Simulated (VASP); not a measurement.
**CdPbS2 under changes of volume**

One of the cells (24.736 Å³/atom); the others are scaled copies at fixed shape and fractional positions:

```xyz
4
Lattice="4.1187 0.0000 0.0000 0.0000 4.1187 0.0000 0.0000 0.0000 5.8328" Properties=species:S:1:pos:R:3 pbc="T T T"
Pb    2.0593    2.0593    2.9164
Cd    0.0000    0.0000    0.0000
S     2.0593    2.0593    0.0000
S     0.0000    0.0000    2.9164
```

The cell comes from a database or a generator and needn't be the stable form of this composition.

```yaml
Program: VASP 6.6.1
Functional: PBE
Potentials_or_basis: VASP PAW PBE potentials, release 64 (Pb_d, Cd, S)
Cutoff: 520 eV
k_mesh: 7 × 7 × 5
Occupations: fermi-dirac, width 0.05 eV
Spin: no spin polarisation
```

| volume (Å³/atom) | energy over the lowest point (meV/atom) | pressure (GPa) |
| --- | --- | --- |
| 22.796 | 13.10 | 3.6 |
| 23.281 | 4.44 | 2.1 |
| 23.766 | 0.00 | 0.8 |
| 24.736 | 2.03 | -1.5 |
| 25.221 | ? | ? |
| 25.706 | 16.18 | -3.3 |

Q: What does the run at 25.221 Å³/atom give?

A: Energy over the lowest point 7.75 meV/atom; pressure -2.4 GPa.

Worked out: A Birch-Murnaghan fit of order 3 (a polynomial in V^(-2/3)) to the other rows has its minimum at 24.10 Å³/atom with B0 = V·E''(V) = 57 GPa and B' = 4.5 at fixed shape and positions, which overstates the stiffness. It gives 7.75 meV/atom at 25.221 Å³/atom, against the run's 7.75, and -dE/dV = -2.4 GPa, against -2.4.

Energies are extrapolated to zero smearing.

Cost: 6 timed runs behind this (PBE equation of state; inputs of 4 atoms) needed 91 s to 2 min of wall time each (median 1.8 min), on one MPI rank of AMD EPYC 7R43 (Zen 3). Launch command: `mpirun -np 1 vasp_std > vasp.out`. The hosts were shared, so the times are rough.
